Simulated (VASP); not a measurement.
# VCu3Se4 (P-43m) in VASP: single point with r2SCAN

Aim: the single point of VCu3Se4 with r2SCAN.

Program: VASP 6.6.1. These are calculated values, not measurements. Logs are shortened: lines on timing, memory, paths and dates and some standing lists are left out, and cuts for length are marked.

### Step 1. The crystal as given

Symmetry: P-43m, No. 215, cubic system. Conventional cell: a = 5.581 Å, b = 5.581 Å, c = 5.581 Å, α = 90.00°, β = 90.00°, γ = 90.00°. V (site symmetry -43m) is surrounded by 4 Se at 2.35 Å. Cu (site symmetry -42m) is surrounded by 4 Se at 2.39 Å. Se (site symmetry 3m) is surrounded by 1 V at 2.35 Å and 3 Cu at 2.39 Å.

The cell comes from a database or a generator and needn't be the stable form of this composition.

### Step 2. Single point, r2SCAN

POSCAR reads:

```
VCu3Se4
1.0
    5.5807099886      0.0000000000      0.0000000000
    0.0000000000      5.5807099886      0.0000000000
    0.0000000000      0.0000000000      5.5807099886
V Cu Se
1 3 4
Direct
    0.0000000000      0.0000000000      0.0000000000
    0.0000000000      0.5000000000      0.0000000000
    0.0000000000      0.0000000000      0.5000000000
    0.5000000000      0.0000000000      0.0000000000
    0.2428044026      0.2428044026      0.2428044026
    0.7571955974      0.7571955974      0.2428044026
    0.2428044026      0.7571955974      0.7571955974
    0.7571955974      0.2428044026      0.7571955974
```

INCAR.step1 reads:

```
SYSTEM = VCu3Se4
  PREC = Accurate
  ENCUT = 520
  ISMEAR = 0
  SIGMA = 0.02
  LREAL = .False.
  LASPH = .True.
  NELM = 100
  NBANDS = 45
  GGA = PE
  ALGO = Normal
  EDIFF = 1E-4
  LWAVE = .True.
  LCHARG = .False.
```

INCAR.step2 reads:

```
SYSTEM = VCu3Se4
  PREC = Accurate
  ENCUT = 520
  EDIFF = 1E-6
  ISMEAR = 0
  SIGMA = 0.02
  LREAL = .False.
  LASPH = .True.
  NELM = 100
  ALGO = Normal
  ISIF = 2
  LWAVE = .False.
  LCHARG = .True.
  METAGGA = R2SCAN
  LMIXTAU = .True.
  LELF = .True.
  LVHAR = .True.
  NBANDS = 45
  ISTART = 1
```

KPOINTS reads:

```
Automatic mesh
0
Gamma
  6 6 6
  0 0 0
```

Potentials or basis: VASP PAW PBE potentials, release 64 (V_sv, Cu, Se).

Launch:

```bash
cat potpaw_PBE.64/V_sv/POTCAR potpaw_PBE.64/Cu/POTCAR potpaw_PBE.64/Se/POTCAR > POTCAR
cp INCAR.step1 INCAR
mpirun -np 1 vasp_std > vasp.out
cp INCAR.step2 INCAR
mpirun -np 1 vasp_std > vasp.out
```

OUTCAR:

```text
SYSTEM = VCu3Se4
   PREC = Accurate
   ENCUT = 520
   EDIFF = 1E-6
   ISMEAR = 0
   LREAL = .False.
   LASPH = .True.
   NELM = 100
   ISIF = 2
   METAGGA = R2SCAN
   ISTART = 1

 ion  position               nearest neighbor table
   1  0.000  0.000  0.000-   5 2.35   6 2.35   7 2.35   8 2.35   3 2.79   4 2.79   2 2.79   3 2.79
                             2 2.79   4 2.79
   2  0.000  0.500  0.000-   5 2.39   6 2.39   7 2.39   8 2.39   1 2.79   1 2.79
   3  0.000  0.000  0.500-   5 2.39   6 2.39   7 2.39   8 2.39   1 2.79   1 2.79
   4  0.500  0.000  0.000-   5 2.39   6 2.39   7 2.39   8 2.39   1 2.79   1 2.79
   5  0.243  0.243  0.243-   1 2.35   2 2.39   3 2.39   4 2.39
   6  0.757  0.757  0.243-   1 2.35   2 2.39   3 2.39   4 2.39
   7  0.243  0.757  0.757-   1 2.35   2 2.39   3 2.39   4 2.39
   8  0.757  0.243  0.757-   1 2.35   2 2.39   3 2.39   4 2.39

  LATTYP: Found a simple cubic cell.
 ALAT       =     5.5807099886

  Lattice vectors:

 A1 = (   5.5807099886,   0.0000000000,   0.0000000000)
 A2 = (   0.0000000000,   5.5807099886,   0.0000000000)
 A3 = (   0.0000000000,   0.0000000000,   5.5807099886)

Analysis of symmetry for initial positions (statically):
=====================================================================
 Subroutine PRICEL returns:
 Original cell was already a primitive cell.

 Routine SETGRP: Setting up the symmetry group for a
 simple cubic supercell.

 Subroutine GETGRP returns: Found 24 space group operations
 (whereof 24 operations were pure point group operations)
 out of a pool of 48 trial point group operations.

The static configuration has the point symmetry T_d .

Analysis of symmetry for dynamics (positions and initial velocities):
=====================================================================
 Subroutine PRICEL returns:
 Original cell was already a primitive cell.

 Routine SETGRP: Setting up the symmetry group for a
 simple cubic supercell.

 Subroutine GETGRP returns: Found 24 space group operations
 (whereof 24 operations were pure point group operations)
 out of a pool of 48 trial point group operations.

The dynamic configuration has the point symmetry T_d .

 Subroutine INISYM returns: Found 24 space group operations
 (whereof 24 operations are pure point group operations),
 and found     1 'primitive' translations

----------------------------------------------------------------------------------------

                                     Primitive cell

  volume of cell :     173.8074

  direct lattice vectors                    reciprocal lattice vectors
     5.580709989  0.000000000  0.000000000     0.179188670  0.000000000  0.000000000
     0.000000000  5.580709989  0.000000000     0.000000000  0.179188670  0.000000000
     0.000000000  0.000000000  5.580709989     0.000000000  0.000000000  0.179188670

  length of vectors
     5.580709989  5.580709989  5.580709989     0.179188670  0.179188670  0.179188670

  position of ions in fractional coordinates (direct lattice)
     0.000000000  0.000000000  0.000000000
     0.000000000  0.500000000  0.000000000
     0.000000000  0.000000000  0.500000000
     0.500000000  0.000000000  0.000000000
     0.242804403  0.242804403  0.242804403
     0.757195597  0.757195597  0.242804403
     0.242804403  0.757195597  0.757195597
     0.757195597  0.242804403  0.757195597

  ion indices of the primitive-cell ions
   primitive index   ion index
                 1           1
                 2           2
                 3           3
                 4           4
                 5           5
                 6           6
                 7           7
                 8           8

----------------------------------------------------------------------------------------

 KPOINTS: Automatic mesh

Automatic generation of k-mesh.
 Grid dimensions read from file:
 generate k-points for:    6    6    6

 Generating k-lattice:

  Cartesian coordinates                     Fractional coordinates (reciprocal lattice)
     0.029864778  0.000000000  0.000000000     0.166666667  0.000000000  0.000000000
     0.000000000  0.029864778  0.000000000     0.000000000  0.166666667  0.000000000
     0.000000000  0.000000000  0.029864778     0.000000000  0.000000000  0.166666667

  Length of vectors
     0.029864778  0.029864778  0.029864778

  Shift w.r.t. Gamma in fractional coordinates (k-lattice)
     0.000000000  0.000000000  0.000000000

 Subroutine IBZKPT returns following result:
 ===========================================

 Found     20 irreducible k-points:

 Following reciprocal coordinates:
            Coordinates               Weight
  0.000000  0.000000  0.000000      1.000000
  0.166667  0.000000  0.000000      6.000000
  0.333333  0.000000  0.000000      6.000000
  0.500000  0.000000  0.000000      3.000000
  0.166667  0.166667  0.000000     12.000000
  0.333333  0.166667  0.000000     24.000000
[... 12 lines left out ...]
  0.500000  0.500000  0.333333      6.000000
  0.500000  0.500000  0.500000      1.000000
   k-points           NKPTS =     20   k-points in BZ     NKDIM =     20   number of bands    NBANDS=     45
   number of dos      NEDOS =    301   number of ions     NIONS =      8
   total plane-waves  NPLWV =  74088
   dimension x,y,z NGX =    42 NGY =   42 NGZ =   42
   dimension x,y,z NGXF=    84 NGYF=   84 NGZF=   84
   ions per type =               1   3   4
   NGX,Y,Z   is equivalent  to a cutoff of  12.51, 12.51, 12.51 a.u.
   NGXF,Y,Z  is equivalent  to a cutoff of  25.02, 25.02, 25.02 a.u.
 SYSTEM =  VCu3Se4
   PREC   = accura    normal or accurate (medium, high low for compatibility)
   ISTART =      1    job   : 0-new  1-cont  2-samecut
   ICHARG =      0    charge: 1-file 2-atom 10-const
   ISPIN  =      1    spin polarized calculation?
   LNONCOLLINEAR =      F non collinear calculations
   LSORBIT =      F    spin-orbit coupling
   LASPH  =      T    aspherical Exc in radial PAW
   ENCUT  =  520.0 eV  38.22 Ry    6.18 a.u.  10.38 10.38 10.38*2*pi/ulx,y,z
   NELM   =    100;   NELMIN=  2; NELMDL=  0     # of ELM steps
   EDIFF  = 0.1E-05   stopping-criterion for ELM
   LREAL  =      F    real-space projection
   EDIFFG = 0.1E-04   stopping-criterion for IOM
   NSW    =      0    number of steps for IOM
   IBRION =     -1    ionic relax: 0-MD 1-quasi-New 2-CG
   NFREE  =      0    steps in history (QN), initial steepest desc. (CG)
   ISIF   =      2    stress and relaxation
   ISYM   =      2    0-nonsym 1-usesym 2-fastsym
   POTIM  = 0.5000    time-step for ionic-motion
   TEBEG  =    0.0;   TEEND  =   0.0 temperature during run
   PSTRESS=    0.0 pullay stress
   NELECT =      70.0000    total number of electrons
   NUPDOWN=      -1.0000    fix difference up-down
   EMIN   =  10.00;   EMAX   =-10.00  energy-range for DOS
   EFERMI =   0.00;   METHOD = LEGACY
   ISMEAR =     0;   SIGMA  =   0.02  broadening in eV -4-tet -1-fermi 0-gaus
   EFERMI_NEDOS =   21; number of points for ismear=-14 and -15
   IALGO  =     38    algorithm
   IMIX   =      4    mixing-type and parameters
     AMIX     =   0.40;   BMIX     =  1.00
     AMIX_MAG =   1.60;   BMIX_MAG =  1.00
  volume/ion in A,a.u.               =      21.73       146.61
  Fermi-wavevector in a.u.,A,eV,Ry     =   1.208977  2.284635 19.886622  1.461626
  Thomas-Fermi vector in A             =   2.344568
   LORBIT       =      0    0 simple, 1 ext, 2 COOP (PROOUT), +10 PAW based schemes
   METAGGA = R2SCAN    functional components
   LHFCALC =     F    Hartree Fock is set to
   AEXX    =    0.0000 exact exchange contribution
   IVDW    =     0    specifies the selected vdW correction
   LEPSILON=     F    determine dielectric tensor
   LRPA    =     F    only Hartree local field effects (RPA)
 non-spin polarized calculation
 Gauss-broadening in eV      SIGMA  =   0.02
  energy-cutoff  :      520.00
  volume of cell :      173.81
 maximum number of plane-waves:      4704
 NGX is ok and might be reduce to    42
   NGX = 21   NGY = 21   NGZ = 21

 number of electron      70.0000097 magnetization

 Free energy of the ion-electron system (eV)
  ---------------------------------------------------
  ext. energy  EPLUGINS =         0.00000000
  ---------------------------------------------------
  free energy    TOTEN  =      -108.48838163 eV

  energy without entropy =     -108.48838163  energy(sigma->0) =     -108.48838163

 E-fermi :   3.3428     XC(G=0):  -9.9984

 val. band max:        3.2456933455   @ k =   0.5000   0.5000   0.5000
 cond. band min:       4.2425441704   @ k =   0.5000   0.0000   0.0000
 fundamental gap:      0.9968508249
 Fermi energy:         3.3428267083

 k-point     1 :       0.0000    0.0000    0.0000
  band No.  band energies     occupation
      1     -64.0382      2.00000
      2     -36.7872      2.00000
      3     -36.7872      2.00000
      4     -36.7872      2.00000
      5     -11.2185      2.00000
      6     -10.0716      2.00000
[... 37 lines left out ...]
     44       8.1065      0.00000
     45       8.5410      0.00000

 k-point     2 :       0.1667    0.0000    0.0000
  band No.  band energies     occupation
      1     -64.0382      2.00000
      2     -36.7873      2.00000
      3     -36.7872      2.00000
      4     -36.7872      2.00000
      5     -11.1592      2.00000
      6     -10.1507      2.00000
[... 37 lines left out ...]
     44       8.3828      0.00000
     45       8.7161      0.00000

 k-point     3 :       0.3333    0.0000    0.0000
  band No.  band energies     occupation
      1     -64.0382      2.00000
      2     -36.7875      2.00000
      3     -36.7872      2.00000
      4     -36.7872      2.00000
      5     -11.0019      2.00000
      6     -10.3470      2.00000
[... 805 lines left out ...]
     44       9.5482      0.00000
     45      10.3964      0.00000

 k-point    20 :       0.5000    0.5000    0.5000
  band No.  band energies     occupation
      1     -64.0382      2.00000
      2     -36.7876      2.00000
      3     -36.7876      2.00000
      4     -36.7876      2.00000
      5     -10.3929      2.00000
      6     -10.3511      2.00000
[... 37 lines left out ...]
     44       9.2569      0.00000
     45      10.5361      0.00000

------------------------ aborting loop because EDIFF is reached ----------------------------------------

  FORCE on cell =-STRESS in cart. coord.  units (eV):
  Direction    XX          YY          ZZ          XY          YZ          ZX
  --------------------------------------------------------------------------------------
  -------------------------------------------------------------------------------------
  Total        0.2151854      0.2151854      0.2151854      0.0000000     -0.0000000     -0.0000000
  in kB        1.9836041      1.9836041      1.9836041      0.0000000     -0.0000000     -0.0000000
  external PRESSURE =       1.9836041 kB  Pullay stress =       0.0000000 kB

 VOLUME and BASIS-vectors are now :
 -----------------------------------------------------------------------------
  energy-cutoff  :      520.00
  volume of cell :      173.81
      direct lattice vectors                 reciprocal lattice vectors
     5.580709989  0.000000000  0.000000000     0.179188670  0.000000000  0.000000000
     0.000000000  5.580709989  0.000000000     0.000000000  0.179188670  0.000000000
     0.000000000  0.000000000  5.580709989     0.000000000  0.000000000  0.179188670

 POSITION                                       TOTAL-FORCE (eV/Angst)
 -----------------------------------------------------------------------------------
      0.00000      0.00000      0.00000         0.000000     -0.000000      0.000000
      0.00000      2.79035      0.00000        -0.000000     -0.000000      0.000000
      0.00000      0.00000      2.79035         0.000000     -0.000000      0.000000
      2.79035      0.00000      0.00000        -0.000000     -0.000000      0.000000
      1.35502      1.35502      1.35502         0.010546      0.010546      0.010546
      4.22569      4.22569      1.35502        -0.010546     -0.010546      0.010546
      1.35502      4.22569      4.22569         0.010546     -0.010546     -0.010546
      4.22569      1.35502      4.22569        -0.010546      0.010546     -0.010546
 -----------------------------------------------------------------------------------
    total drift:                                0.000000      0.000000     -0.000000

  FREE ENERGIE OF THE ION-ELECTRON SYSTEM (eV)
  ---------------------------------------------------
  free  energy   TOTEN  =      -108.4883816254 eV

  energy  without entropy=     -108.4883816254  energy(sigma->0) =     -108.48838163
```

Run time: 7.3 min. Hardware: 1 thread of AMD EPYC 9R14 (Zen 4), shared host; peak memory 0.34 GiB.

What came out:

| Item | Value |
| --- | --- |
| Free energy | -108.4884 eV |
| Pressure | 0.2 GPa |
| Largest force | 0.018 eV/Å |
| Band gap on the k mesh | 1.00 eV, indirect (least direct gap 1.35 eV) |

Forces on the atoms (eV/Å):
```
V    0.000  0.000  0.000
Cu   0.000  0.000  0.000
Cu   0.000  0.000  0.000
Cu   0.000  0.000  0.000
Se   0.011  0.011  0.011
Se  -0.011 -0.011  0.011
Se   0.011 -0.011 -0.011
Se  -0.011  0.011 -0.011
```

Levels at points of the mesh, in eV from the valence-band top:
```tsv
k point	band 31	band 32	band 33	band 34	band 35	band 36	band 37	band 38	band 39	band 40
(0.00, 0.00, 0.00)	-1.58	-1.58	-0.59	-0.59	-0.59	1.10	1.10	1.84	1.84	1.84
(0.50, 0.00, 0.00)	-1.56	-1.44	-1.35	-0.58	-0.58	1.00	1.27	1.44	1.70	1.70
(0.50, 0.50, 0.00)	-1.73	-1.57	-0.95	-0.95	-0.18	1.24	1.27	1.68	1.87	1.87
(0.50, 0.50, 0.50)	-1.70	-1.70	0.00	0.00	0.00	1.63	1.63	2.05	2.05	2.05
```

Caveat: the PAW data sets were made with another functional, which shifts forces and pressure a little. r2SCAN opens gaps a little over a GGA but as a rule still falls short of measured ones.
